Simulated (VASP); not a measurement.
# ZrCoF6 (Fm-3m) in VASP: a series of runs, part 2 of 2

VASP 6.6.1. The steps go on from the part before.

### 4 Single point, PBEsol+U, collinear spin, ferromagnetic start

INCAR reads:

```
SYSTEM = ZrCoF6
  PREC = Accurate
  ENCUT = 520
  EDIFF = 1E-6
  ISMEAR = 0
  SIGMA = 0.05
  LREAL = .False.
  LASPH = .True.
  NELM = 150
  ALGO = Normal
  ISIF = 2
  LWAVE = .False.
  LCHARG = .False.
  ISPIN = 2
  MAGMOM = 0 0.75 0 0 0 0 0 0
  LORBIT = 11
  NUPDOWN = 0.75
  LMAXMIX = 4
  LDAU = .True.
  LDAUTYPE = 2
  LDAUL = -1 2 -1
  LDAUU = 0 4 0
  LDAUJ = 0 0 0
  LDAUPRINT = 1
  GGA = PS
  NBANDS = 46
```

KPOINTS reads:

```
Automatic mesh
0
Gamma
  4 4 4
  0 0 0
```

POSCAR reads:

```
ZrCoF6
1.0
    0.0000000000      3.9944997300      3.9944997300
    3.9944997300      0.0000000000      3.9944997300
    3.9944997300      3.9944997300      0.0000000000
Zr Co F
1 1 6
Direct
    0.5000000000      0.5000000000      0.5000000000
    0.0000000000      0.0000000000      0.0000000000
    0.7480000000      0.2520000000      0.2520000000
    0.2520000000      0.7480000000      0.2520000000
    0.2520000000      0.7480000000      0.7480000000
    0.7480000000      0.2520000000      0.7480000000
    0.2520000000      0.2520000000      0.7480000000
    0.7480000000      0.7480000000      0.2520000000
```

Potentials or basis: VASP PAW PBE potentials, release 64 (Zr_sv, Co, F).

Run with:

```bash
> cat potpaw_PBE.64/Zr_sv/POTCAR potpaw_PBE.64/Co/POTCAR potpaw_PBE.64/F/POTCAR > POTCAR
> mpirun -np 1 vasp_std > vasp.out
```

OUTCAR:

```text
SYSTEM = ZrCoF6
   PREC = Accurate
   ENCUT = 520
   EDIFF = 1E-6
   ISMEAR = 0
   LREAL = .False.
   LASPH = .True.
   NELM = 150
   ISIF = 2
   ISPIN = 2
   LORBIT = 11
   NUPDOWN = 0.75
   GGA = PS

 ion  position               nearest neighbor table
   1  0.500  0.500  0.500-   3 1.98   4 1.98   5 1.98   6 1.98   7 1.98   8 1.98
   2  0.000  0.000  0.000-   3 2.01   4 2.01   5 2.01   6 2.01   7 2.01   8 2.01
   3  0.748  0.252  0.252-   1 1.98   2 2.01
   4  0.252  0.748  0.252-   1 1.98   2 2.01
   5  0.252  0.748  0.748-   1 1.98   2 2.01
   6  0.748  0.252  0.748-   1 1.98   2 2.01
   7  0.252  0.252  0.748-   1 1.98   2 2.01
   8  0.748  0.748  0.252-   1 1.98   2 2.01

  LATTYP: Found a face centered cubic cell.
 ALAT       =     7.9889994600

  Lattice vectors:

 A1 = (   0.0000000000,   3.9944997300,   3.9944997300)
 A2 = (   3.9944997300,   0.0000000000,   3.9944997300)
 A3 = (   3.9944997300,   3.9944997300,   0.0000000000)

Analysis of symmetry for initial positions (statically):
=====================================================================
 Subroutine PRICEL returns:
 Original cell was already a primitive cell.

 Routine SETGRP: Setting up the symmetry group for a
 face centered cubic supercell.

 Subroutine GETGRP returns: Found 48 space group operations
 (whereof 48 operations were pure point group operations)
 out of a pool of 48 trial point group operations.

The static configuration has the point symmetry O_h .

Analysis of symmetry for dynamics (positions and initial velocities):
=====================================================================
 Subroutine PRICEL returns:
 Original cell was already a primitive cell.

 Routine SETGRP: Setting up the symmetry group for a
 face centered cubic supercell.

 Subroutine GETGRP returns: Found 48 space group operations
 (whereof 48 operations were pure point group operations)
 out of a pool of 48 trial point group operations.

The dynamic configuration has the point symmetry O_h .

Analysis of structural, dynamic, and magnetic symmetry:
=====================================================================
 Subroutine PRICEL returns:
 Original cell was already a primitive cell.

 Routine SETGRP: Setting up the symmetry group for a
 face centered cubic supercell.

 Subroutine GETGRP returns: Found 48 space group operations
 (whereof 48 operations were pure point group operations)
 out of a pool of 48 trial point group operations.

The overall configuration has the point symmetry O_h .

 Subroutine INISYM returns: Found 48 space group operations
 (whereof 48 operations are pure point group operations),
 and found     1 'primitive' translations

[... 153 lines left out ...]

  o =  0.1660  v =  0.0000  0.0000  0.0000  0.0000  0.0000  0.0000  0.0000 -0.9965 -0.0000 -0.0836      0.0000  0.0000  0.0000  0.0000  0.0000  0.0000  0.0000  0.0000  0.0000  0.0000
  o =  0.1660  v =  0.0000  0.0000  0.0000  0.0000  0.0000  0.0000 -0.0000 -0.0836 -0.0000  0.9965      0.0000  0.0000  0.0000  0.0000  0.0000  0.0000  0.0000  0.0000  0.0000  0.0000
  o =  0.5571  v =  0.0000 -0.0000  0.9045  0.0000  0.4265  0.0000  0.0000  0.0000  0.0000  0.0000      0.0000  0.0000  0.0000  0.0000  0.0000  0.0000  0.0000  0.0000  0.0000  0.0000
  o =  0.5571  v =  0.0000 -0.0000  0.4265 -0.0000 -0.9045  0.0000  0.0000  0.0000  0.0000  0.0000      0.0000  0.0000  0.0000  0.0000  0.0000  0.0000  0.0000  0.0000  0.0000  0.0000
  o =  0.9675  v =  0.0000  0.0000  0.0000  0.0000  0.0000  0.0000  0.9990 -0.0000 -0.0448 -0.0000      0.0000  0.0000  0.0000  0.0000  0.0000  0.0000  0.0000  0.0000  0.0000  0.0000
  o =  0.9675  v =  0.0000  0.0000  0.0000  0.0000  0.0000  0.0000 -0.0448 -0.0000 -0.9990  0.0000      0.0000  0.0000  0.0000  0.0000  0.0000  0.0000  0.0000  0.0000  0.0000  0.0000
  o =  0.9675  v =  0.0000  0.0000  0.0000  0.0000  0.0000  1.0000  0.0000  0.0000  0.0000  0.0000      0.0000  0.0000  0.0000  0.0000  0.0000  0.0000  0.0000  0.0000  0.0000  0.0000
  o =  0.9692  v =  0.0000  0.9999  0.0000  0.0151 -0.0000  0.0000  0.0000  0.0000  0.0000  0.0000      0.0000  0.0000  0.0000  0.0000  0.0000  0.0000  0.0000  0.0000  0.0000  0.0000
  o =  0.9692  v =  1.0000  0.0000  0.0000  0.0000  0.0000  0.0000  0.0000  0.0000  0.0000  0.0000      0.0000  0.0000  0.0000  0.0000  0.0000  0.0000  0.0000  0.0000  0.0000  0.0000
  o =  0.9692  v =  0.0000  0.0151  0.0000 -0.9999  0.0000  0.0000  0.0000  0.0000  0.0000  0.0000      0.0000  0.0000  0.0000  0.0000  0.0000  0.0000  0.0000  0.0000  0.0000  0.0000

 number of electron      63.0000020 magnetization       0.7500000

 Free energy of the ion-electron system (eV)
  ---------------------------------------------------
  ext. energy  EPLUGINS =         0.00000000
  ---------------------------------------------------
  free energy    TOTEN  =       -48.90822749 eV

  energy without entropy =      -48.89612200  energy(sigma->0) =      -48.90217474

 E-fermi :   3.1035     XC(G=0):  -8.4681

 val. band max:        3.0849081407   @ k =   0.5000   0.5000   0.0000
 cond. band min:       0.7738584732   @ k =  -0.2500   0.5000   0.2500
 fundamental gap:     -2.3110496676
 Fermi energy:         0.7203891878

 spin component 1

 k-point     1 :       0.0000    0.0000    0.0000
  band No.  band energies     occupation
      1     -48.3994      1.00000
      2     -27.2234      1.00000
      3     -27.2234      1.00000
      4     -27.2234      1.00000
      5     -22.7923      1.00000
      6     -22.5517      1.00000
[... 357 lines left out ...]
     42      10.0858      0.00000
     43      12.0819      0.00000
 Fermi energy:         3.1034881126

 spin component 2

 k-point     1 :       0.0000    0.0000    0.0000
  band No.  band energies     occupation
      1     -48.3947      1.00000
      2     -27.2207      1.00000
      3     -27.2207      1.00000
      4     -27.2207      1.00000
      5     -22.8038      1.00000
      6     -22.5509      1.00000
[... 357 lines left out ...]
     42      10.1070      0.00000
     43      12.1606      0.00000
 [bands above 43 left out]

------------------------ aborting loop because EDIFF is reached ----------------------------------------

  FORCE on cell =-STRESS in cart. coord.  units (eV):
  Direction    XX          YY          ZZ          XY          YZ          ZX
  --------------------------------------------------------------------------------------
  -------------------------------------------------------------------------------------
  Total        0.0521261      0.0521261      0.0521261      0.0000000      0.0000000     -0.0000000
  in kB        0.6551618      0.6551618      0.6551618      0.0000000      0.0000000     -0.0000000
  external PRESSURE =       0.6551618 kB  Pullay stress =       0.0000000 kB

 VOLUME and BASIS-vectors are now :
 -----------------------------------------------------------------------------
  energy-cutoff  :      520.00
  volume of cell :      127.47
      direct lattice vectors                 reciprocal lattice vectors
     0.000000000  3.994499730  3.994499730    -0.125172120  0.125172120  0.125172120
     3.994499730  0.000000000  3.994499730     0.125172120 -0.125172120  0.125172120
     3.994499730  3.994499730  0.000000000     0.125172120  0.125172120 -0.125172120

 POSITION                                       TOTAL-FORCE (eV/Angst)
 -----------------------------------------------------------------------------------
      3.99450      3.99450      3.99450         0.000000      0.000000      0.000000
      0.00000      0.00000      0.00000         0.000000      0.000000      0.000000
      2.01323      3.99450      3.99450        -1.093526      0.000000      0.000000
      3.99450      2.01323      3.99450         0.000000     -1.093526      0.000000
      5.97577      3.99450      3.99450         1.093526      0.000000      0.000000
      3.99450      5.97577      3.99450         0.000000      1.093526      0.000000
      3.99450      3.99450      2.01323         0.000000      0.000000     -1.093526
      3.99450      3.99450      5.97577         0.000000      0.000000      1.093526
 -----------------------------------------------------------------------------------
    total drift:                               -0.000000     -0.000000      0.000000

  FREE ENERGIE OF THE ION-ELECTRON SYSTEM (eV)
  ---------------------------------------------------
  free  energy   TOTEN  =       -48.9082274852 eV

  energy  without entropy=      -48.8961220047  energy(sigma->0) =      -48.90217474

 total charge

# of ion       s       p       d       tot
------------------------------------------
    1        2.187   6.091   1.410   9.688
    2        0.242   0.328   7.231   7.800
    3        1.735   4.366   0.000   6.101
    4        1.735   4.366   0.000   6.101
    5        1.735   4.366   0.000   6.101
    6        1.735   4.366   0.000   6.101
    7        1.735   4.366   0.000   6.101
    8        1.735   4.366   0.000   6.101
--------------------------------------------------
tot         12.841  32.614   8.641  54.096

 magnetization (x)

# of ion       s       p       d       tot
------------------------------------------
    1        0.001  -0.002   0.011   0.010
    2        0.004   0.004   0.787   0.794
    3        0.001  -0.010   0.000  -0.009
    4        0.001  -0.010   0.000  -0.009
    5        0.001  -0.010   0.000  -0.009
    6        0.001  -0.010   0.000  -0.009
    7        0.001  -0.010   0.000  -0.009
    8        0.001  -0.010   0.000  -0.009
--------------------------------------------------
tot          0.010  -0.056   0.797   0.752
```

It took 1.8 min on 1 thread of Oxide Virtual Turin-like, shared host; peak memory 0.31 GiB.

Results:

| Quantity | Value |
| --- | --- |
| Free energy | -48.9082 eV |
| Pressure | 0.1 GPa |
| Largest force | 1.094 eV/Å |
| Net moment | 0.75 μB per cell |
| Site moments | Zr +0.01; Co +0.79; F -0.01 μB |
| Valence electrons inside the program's atomic spheres | Zr 9.69; Co 7.80; F 6.10 |

Forces on the atoms (eV/Å):
```
Zr   0.000  0.000  0.000
Co   0.000  0.000  0.000
F   -1.094  0.000  0.000
F    0.000 -1.094  0.000
F    1.094  0.000  0.000
F    0.000  1.094  0.000
F    0.000  0.000 -1.094
F    0.000  0.000  1.094
```

Eigenvalues of the final occupation matrices:
| site | spin | trace | eigenvalues |
| --- | --- | --- | --- |
| site 2 d | 1 | 4.02 | 0.56 0.56 0.97 0.97 0.97 |
| site 2 d | 2 | 3.23 | 0.17 0.17 0.97 0.97 0.97 |

Caveat: the PAW data sets were made with another functional, which shifts forces and pressure a little; the total moment is fixed, so each spin has its own Fermi level and the state may be an excited one; a cell with one magnetic atom can't hold antiferromagnetic order, which such compounds often take.

### 5 Summary

```tsv
fixed moment (μB)	pressure (GPa)	moment (μB)	largest force (eV/Å)
1.5	0.8	1.50	0.95
-	2.6	3.00	0.73
0.75	0.1	0.75	1.09
```

Alike in all rows: task single point; level PBEsol+U; potentials or basis VASP PAW PBE potentials, release 64 (Zr_sv, Co, F); spin collinear, ferromagnetic start; Co d U = 4.0 eV; cell as given; k mesh 4 × 4 × 4; cutoff (eV) 520; smearing gaussian 0.05 eV.

Caveats: the PAW data sets were made with another functional, which shifts forces and pressure a little; a cell with one magnetic atom can't hold antiferromagnetic order, which such compounds often take; the total moment is fixed, so each spin has its own Fermi level and the state may be an excited one (at least some runs).

Total energies depend on the potentials used, so only differences within one code and one set of settings carry meaning.
